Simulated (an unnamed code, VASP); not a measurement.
**Cross-check of AlH3 (Pnnm (measured, COD) AlH3, size series) between VASP and the unnamed code**

Wanted: the spread between two codes on one cell, functional and k mesh. Of the first pair: The structure shown is the start of the unnamed-code relaxation below; VASP solves that cell, so the two are compared at the walk's first step.

Calculated with the unnamed code; plane waves, with VASP 6.6.1 beside it; PBEsol.

## 1. Set-up

The cell holds 192 atoms: 48 Al and 144 H. Cell: a = 10.703 Å, b = 14.715 Å, c = 11.562 Å, α = 90.0°, β = 90.0°, γ = 90.0°. It derives from AlH3 (Pnnm (measured, COD)), repeated 2×2×2. As first built, before any earlier steps moved the atoms or strained the cell (in the runner's words): Pnnm (measured, COD) AlH3 (cell 5.381, 7.356, 5.775, 90, 90, 90), 2 x 2 x 2 conventional cells; ideal positions.

## 2. The unnamed code: relaxation, PBEsol

The unnamed code runs on its default PAW (the set named soft_2) files.

The two programs are compared at the cell with which this relaxation starts, whose forces are those of its first step.

File input.yaml:

```yaml
crystal:
  lattice:
    - [10.70266, 0.0, 0.0]
    - [0.0, 14.71516, 0.0]
    - [0.0, 0.0, 11.56249]
  atoms:
    - { symbol: Al, position: [0.0, 0.0, 0.25] }
    - { symbol: Al, position: [0.25, 0.25, 0.0] }
    - { symbol: Al, position: [0.39468, 0.04307, 0.0] }
    - { symbol: Al, position: [0.10532, 0.45693, 0.0] }
    - { symbol: Al, position: [0.35532, 0.29307, 0.25] }
    - { symbol: Al, position: [0.14468, 0.20693, 0.25] }
    - { symbol: H, position: [0.0, 0.25, 0.25] }
    - { symbol: H, position: [0.25, 0.0, 0.0] }
    - { symbol: H, position: [0.39858, 0.04383, 0.14955] }
    - { symbol: H, position: [0.10142, 0.45617, 0.14955] }
    - { symbol: H, position: [0.35142, 0.29383, 0.10045] }
    - { symbol: H, position: [0.14858, 0.20617, 0.10045] }
    - { symbol: H, position: [0.10142, 0.45617, 0.35045] }
    - { symbol: H, position: [0.39858, 0.04383, 0.35045] }
    - { symbol: H, position: [0.14858, 0.20617, 0.39955] }
    - { symbol: H, position: [0.35142, 0.29383, 0.39955] }
    - { symbol: H, position: [0.05064, 0.07006, 0.0] }
    - { symbol: H, position: [0.44936, 0.42994, 0.0] }
    - { symbol: H, position: [0.19936, 0.32006, 0.25] }
    - { symbol: H, position: [0.30064, 0.17994, 0.25] }
    - { symbol: H, position: [0.33977, 0.1517, 0.0] }
    - { symbol: H, position: [0.16023, 0.3483, 0.0] }
    - { symbol: H, position: [0.41023, 0.4017, 0.25] }
    - { symbol: H, position: [0.08977, 0.0983, 0.25] }
    - { symbol: Al, position: [0.0, 0.0, 0.75] }
    - { symbol: Al, position: [0.25, 0.25, 0.5] }
    - { symbol: Al, position: [0.39468, 0.04307, 0.5] }
    - { symbol: Al, position: [0.10532, 0.45693, 0.5] }
    - { symbol: Al, position: [0.35532, 0.29307, 0.75] }
    - { symbol: Al, position: [0.14468, 0.20693, 0.75] }
[... 156 atom lines left out ...]
    - { symbol: H, position: [0.69936, 0.82006, 0.75] }
    - { symbol: H, position: [0.80064, 0.67994, 0.75] }
    - { symbol: H, position: [0.83977, 0.6517, 0.5] }
    - { symbol: H, position: [0.66023, 0.8483, 0.5] }
    - { symbol: H, position: [0.91023, 0.9017, 0.75] }
    - { symbol: H, position: [0.58977, 0.5983, 0.75] }
kpoints:
  mp_grid: { grid: [1, 1, 1] }
hamiltonian:
  xc: pbesol
scf:
  occupations: { method: fermi_dirac, width: 0.025 }
output:
  forces: true
  eigenvalues: true
  stress: true
relax:
  f_tol: 0.05
  max_steps: 70
```

On the command line:

```bash
> dft run input.yaml --threads 4 --pin off --max-ram 8192MiB --backend cpu --events-out ev --progress --plain --runs-dir out
```

Numbers of over 12 decimals in the logs are rounded to 6 here.

Log:

```text
Warning: output.stress: scf.convergence.dr2_threshold = 1e-7 eV (the SCF's general default) is looser than the 1.08e-8 eV advised for a printed stress (1e-10 eV for each atom of the cell: 192, of which 108 are counted). What an SCF threshold leaves in a stress goes as its square root, and in the free energy as the threshold itself, and one threshold admits the most on a small cell: [figures from the program's tests c [...]
Engine: dft, x86_64-unknown-linux-gnu
Pseudopotentials: kind: paw
Pseudopotential: Al, paw, valence charge 3, recommended cutoff 420 eV (normal), Al.paw
Pseudopotential: H, paw, valence charge 1, recommended cutoff 420 eV (normal), H.paw
Functional definition: PBEsol
  exchange = pbesol_x
  correlation = pbesol_c
Crystal: 192 atoms, lattice volume = 1820.992 Å³
Basis set: ecut = 420 eV, 35577 PW (Γ), exchange–correlation on 144×200×160 points (8 copies of the dense FFT grid, shifted against one another)
Bands: 336, of which v1, the nominal top of the filled ones, is band 144 counted from 1 (143 counted from 0)
Symmetry: 64 space group operations
Space group: Pnnm (ITA 58), of the structure as read, at distance tolerance 1.2e-4 Å
k-points: 1
Non-local potential: Al, projectors of the file, l = 0: 2, l = 1: 2, l = 2: 1
Non-local potential: H, projectors of the file, l = 0: 2, l = 1: 1
PAW form: soft (Blöchl's): semilocal exchange-correlation on the pseudo side does not see the compensation charge
PAW frozen core: Al, regenerated for the run's functional, and the local potential with it (the file was generated under x = pbe(κ = 0.804, μ = 0.219515), c = pbe(β = 0.066725))
PAW one-centre angular grid: Al, 110 points (default); XC on 64 Gauss nodes
PAW one-centre angular grid: H, 110 points (default); XC on 64 Gauss nodes
Initial density: superposition of atomic densities (neutral atoms: chi_scale 0, normalization atom), corrected by the library's trained network
Initial wavefunctions: pseudopotential atomic-orbital guess
Functional: x = pbesol(κ = 0.804, μ = 0.123457), c = pbesol(β = 0.046)
SCF iter   1: F=—  HF=-27428.054098 eV  |F-HF|=—  |Δ(HF+E_count)|=         —  Δρ=7.88e-3  dr2=8.69e-1  ethr=1.77e-3  ⟨swp⟩=6.0  Hψ=1682  notcnv=0  defer=67
preconditioner: auto → Resta (q_TF=auto, 2.006 Å⁻¹)  ε∞=2.8  [insulator: Δε(μ)=3.204 eV  Ē_g=10.971 eV  σ=0.025 eV  W_gap=1.00  n_scr=236 (ndim 8)  ℏωp=14.8 eV  f_vac=0.004  D(μ)=0.00/eV (n_scr^D=0)  ε∞_Penn≈2.8]
SCF iter   2: F=—  HF=-27427.814612 eV  |F-HF|=—  |Δ(HF+E_count)|=   2.39e-1  Δρ=3.44e-3  dr2=1.71e-1  ethr=3.02e-4  ⟨swp⟩=2.0  Hψ=390  notcnv=0  defer=132
SCF iter   3: F=—  HF=-27427.763828 eV  |F-HF|=—  |Δ(HF+E_count)|=   5.08e-2  Δρ=2.81e-4  dr2=1.48e-3  ethr=5.92e-5  ⟨swp⟩=2.0  Hψ=295  notcnv=0  defer=182
SCF iter   4: F=—  HF=-27427.762826 eV  |F-HF|=—  |Δ(HF+E_count)|=   1.00e-3  Δρ=6.01e-5  dr2=6.60e-5  ethr=5.15e-7  ⟨swp⟩=2.0  Hψ=283  notcnv=0  defer=182
iter 5 did not close the SCF: its close was put off for the readings that it lacked (scf_convergence_deferred on its scf_iter line)
SCF iter   5: F=-27427.762896 eV  HF=-27427.762889 eV  |F-HF|=6.70e-6  |Δ(HF+E_count)|=   6.25e-5  Δρ=1.22e-5  dr2=3.62e-6  ethr=2.29e-8  ⟨swp⟩=2.0  Hψ=296  notcnv=0  defer=182
SCF iter   6: F=-27427.762897 eV  HF=-27427.762897 eV  |F-HF|=1.15e-7  |Δ(HF+E_count)|=   7.61e-6  Δρ=2.22e-6  dr2=1.04e-7  ethr=1.26e-9  ⟨swp⟩=16.0  Hψ=3276  notcnv=0
SCF 1 converged in 6 iterations: F = -27427.762897 eV  dr2 = 1.04e-7
  greatest PAW one-centre occupation: 0.399 electrons in one spin orbital (limit 2), on the Al atom at site 173 (counted from 0), in its partial waves of l = 0
relax step   1: F+E_penalty+E_count = -27427.76289666 eV  Δ(F+E_penalty+E_count) = +0.000e0 eV  max|allowed force component| = 8.243e-2 eV/Å  Δτ_max = 0.0000 Å  (6 SCF iters, dr2 threshold 6.25e-5 eV, accepted)
Initial density: handed on by an earlier stage of this run
Initial wavefunctions: those handed on with the density
iter 1 solved again at ethr=9.82e-6 eV; its pass at ethr=3.10e-3 eV (dr2=2.83e-2 eV) is discarded
[...]
- { symbol: Al, position: [0.105226, 0.956527, 0.5] }
    - { symbol: Al, position: [0.355226, 0.793473, 0.750000] }
    - { symbol: Al, position: [0.144774, 0.706527, 0.750000] }
    - { symbol: H, position: [0, 0.750000, 0.750000] }
    - { symbol: H, position: [0.25, 0.5, 0.5] }
    - { symbol: H, position: [0.397596, 0.543772, 0.649655] }
    - { symbol: H, position: [0.102404, 0.956228, 0.649655] }
    - { symbol: H, position: [0.352404, 0.793772, 0.600345] }
    - { symbol: H, position: [0.147596, 0.706228, 0.600345] }
    - { symbol: H, position: [0.102404, 0.956228, 0.850345] }
    - { symbol: H, position: [0.397596, 0.543772, 0.850345] }
    - { symbol: H, position: [0.147596, 0.706228, 0.899655] }
    - { symbol: H, position: [0.352404, 0.793772, 0.899655] }
    - { symbol: H, position: [0.051713, 0.570050, 0.5] }
    - { symbol: H, position: [0.448287, 0.929950, 0.5] }
    - { symbol: H, position: [0.198287, 0.820050, 0.750000] }
    - { symbol: H, position: [0.301713, 0.679950, 0.750000] }
    - { symbol: H, position: [0.340269, 0.652029, 0.5] }
    - { symbol: H, position: [0.159731, 0.847971, 0.5] }
    - { symbol: H, position: [0.409731, 0.902029, 0.750000] }
    - { symbol: H, position: [0.090269, 0.597971, 0.750000] }
    - { symbol: Al, position: [0.5, 0, 0.25] }
    - { symbol: Al, position: [0.75, 0.25, 0] }
    - { symbol: Al, position: [0.894774, 0.043473, 0] }
    - { symbol: Al, position: [0.605226, 0.456527, 0] }
    - { symbol: Al, position: [0.855226, 0.293473, 0.25] }
    - { symbol: Al, position: [0.644774, 0.206527, 0.25] }
    - { symbol: H, position: [0.5, 0.25, 0.25] }
    - { symbol: H, position: [0.75, 0, 0] }
    - { symbol: H, position: [0.897596, 0.043772, 0.149655] }
    - { symbol: H, position: [0.602404, 0.456228, 0.149655] }
    - { symbol: H, position: [0.852404, 0.293772, 0.100345] }
    - { symbol: H, position: [0.647596, 0.206228, 0.100345] }
[...]
- { symbol: Al, position: [0.5, 0, 0.750000] }
    - { symbol: Al, position: [0.75, 0.25, 0.5] }
    - { symbol: Al, position: [0.894774, 0.043473, 0.5] }
    - { symbol: Al, position: [0.605226, 0.456527, 0.5] }
    - { symbol: Al, position: [0.855226, 0.293473, 0.750000] }
    - { symbol: Al, position: [0.644774, 0.206527, 0.750000] }
[...]
- { symbol: Al, position: [0.5, 0.5, 0.25] }
    - { symbol: Al, position: [0.75, 0.750000, 0] }
    - { symbol: Al, position: [0.894774, 0.543473, 0] }
    - { symbol: Al, position: [0.605226, 0.956527, 0] }
    - { symbol: Al, position: [0.855226, 0.793473, 0.25] }
    - { symbol: Al, position: [0.644774, 0.706527, 0.25] }
[...]
- { symbol: Al, position: [0.5, 0.5, 0.750000] }
    - { symbol: Al, position: [0.75, 0.750000, 0.5] }
    - { symbol: Al, position: [0.894774, 0.543473, 0.5] }
    - { symbol: Al, position: [0.605226, 0.956527, 0.5] }
    - { symbol: Al, position: [0.855226, 0.793473, 0.750000] }
    - { symbol: Al, position: [0.644774, 0.706527, 0.750000] }
[...]
- { symbol: H, position: [0.551713, 0.570050, 0.5] }
    - { symbol: H, position: [0.948287, 0.929950, 0.5] }
    - { symbol: H, position: [0.698287, 0.820050, 0.750000] }
    - { symbol: H, position: [0.801713, 0.679950, 0.750000] }
    - { symbol: H, position: [0.840269, 0.652029, 0.5] }
    - { symbol: H, position: [0.659731, 0.847971, 0.5] }
    - { symbol: H, position: [0.909731, 0.902029, 0.750000] }
    - { symbol: H, position: [0.590269, 0.597971, 0.750000] }
```

It took 12 s on 4 threads of AMD EPYC 9R45 (Zen 5), shared host; peak memory 2 GiB.

In the SCF lines HF is the Harris–Foulkes energy and dr2 the Hartree energy of the density residual, in eV; the loop may stop once dr2 is under the threshold and the program's other checks hold. Hψ counts applications of the Hamiltonian.

## 3. VASP: single point, PBEsol, start cell, pair 1

The same cell, functional, mesh and smearing now go to VASP, with its own data sets.

Lines of VASP's logs that name or quote its potential files are left out.

File INCAR:

```
SYSTEM = AlH3
PREC = Accurate
ENCUT = 400
EDIFF = 1E-06
NELM = 120
ISMEAR = -1
SIGMA = 0.025
LREAL = Auto
ALGO = Normal
GGA = PS
NBANDS = 278
LORBIT = 11
LWAVE = .FALSE.
LCHARG = .FALSE.
ISIF = 2
LASPH = .TRUE.
GGA_COMPAT = .FALSE.
EFERMI = MIDGAP
SYMPREC = 1E-04
```

File POSCAR:

```
AlH3
1.0
   10.7026600000      0.0000000000      0.0000000000
    0.0000000000     14.7151600000      0.0000000000
    0.0000000000      0.0000000000     11.5624900000
Al H
48 144
Direct
    0.0000000000      0.0000000000      0.2499980541
    0.2500032702      0.2500006796      0.0000000000
    0.3946775848      0.0430712272      0.0000000000
    0.1053196121      0.4569301319      0.0000000000
    0.3553228823      0.2930719068      0.2499980541
    0.1446836581      0.2069294523      0.2499980541
    0.0000000000      0.0000000000      0.7500028108
    0.2500032702      0.2500006796      0.4999961081
    0.3946775848      0.0430712272      0.4999961081
    0.1053196121      0.4569301319      0.4999961081
    0.3553228823      0.2930719068      0.7500028108
    0.1446836581      0.2069294523      0.7500028108
    0.0000000000      0.5000013591      0.2499980541
    0.2500032702      0.7500020387      0.0000000000
    0.3946775848      0.5430725864      0.0000000000
    0.1053196121      0.9569314911      0.0000000000
    0.3553228823      0.7930732659      0.2499980541
    0.1446836581      0.7069308115      0.2499980541
    0.0000000000      0.5000013591      0.7500028108
    0.2500032702      0.7500020387      0.4999961081
    0.3946775848      0.5430725864      0.4999961081
    0.1053196121      0.9569314911      0.4999961081
    0.3553228823      0.7930732659      0.7500028108
    0.1446836581      0.7069308115      0.7500028108
    0.4999971970      0.0000000000      0.2499980541
    0.7500004672      0.2500006796      0.0000000000
    0.8946841253      0.0430712272      0.0000000000
    0.6053168091      0.4569301319      0.0000000000
    0.8553200793      0.2930719068      0.2499980541
    0.6446808550      0.2069294523      0.2499980541
[... 156 atom lines left out ...]
    0.6993588510      0.8200590412      0.7500028108
    0.8006420834      0.6799382406      0.7500028108
    0.8397725425      0.6517020542      0.4999961081
    0.6602283918      0.8483020232      0.4999961081
    0.9102316620      0.9017027338      0.7500028108
    0.5897692723      0.5983013436      0.7500028108
```

File KPOINTS:

```
Automatic mesh
0
Gamma
1 1 1
0 0 0
```

The projector-augmented-wave data sets are Al and H (PBE family, release 64).

On the command line:

```bash
> export OMP_NUM_THREADS=3
> mpirun -np 1 vasp_gam
```

Log:

```text
[banner, memory and clock lines left out]
running    1 mpi-ranks, on    1 nodes
[...]
Offloading initialized ...    1 GPUs detected
[...]
|                                                                             |
|               ----> ADVICE to this user running VASP <----                  |
|                                                                             |
|     You enforced a specific xc type in the INCAR file but a different       |
|     [... a line on the potential file left out ...]
|     I HOPE YOU KNOW WHAT YOU ARE DOING!                                     |
|                                                                             |

 LDA part: xc-table for (Slater+PW92), standard interpolation
 POSCAR, INCAR and KPOINTS ok, starting setup
[...]
WARNING: random wavefunctions but no delay for mixing, default for NELMDL
 entering main loop
       N       E                     dE             d eps       ncg     rms          rms(c)
DAV:   1     0.868524275463E+03    0.86852E+03   -0.98310E+04   556   0.722E+02
DAV:   2    -0.497262589193E+03   -0.13658E+04   -0.11813E+04   840   0.153E+02
DAV:   3    -0.696272240546E+03   -0.19901E+03   -0.19446E+03   672   0.520E+01
DAV:   4    -0.701842681680E+03   -0.55704E+01   -0.55602E+01   680   0.944E+00
[...]
DAV:  13    -0.666937688013E+03   -0.53242E-05   -0.45814E-05   688   0.113E-02    0.748E-03
DAV:  14    -0.666937694765E+03   -0.67527E-05   -0.13212E-05   608   0.514E-03    0.267E-03
DAV:  15    -0.666937695206E+03   -0.44047E-06   -0.94165E-07   544   0.172E-03
   1 F= -.66693770E+03 E0= -.66693770E+03  d E =0.000000E+00
```

(Part 1 of 2 ends here.)

[Lines on the potential files, build, host, timing and source positions are cut from VASP's logs without a mark.]

[Logs are printed without paths, hosts, clocks, repeated set-up lines and the standing remarks that a program may print on its own settings, such as how far it seeks lower states.]

[Hosts, paths, dates, database ids (printed as entryN), source tags and the programs' standing remarks are cut or masked in the printed files.]

[VASP runs that did not converge can be left out without a line of their own.]
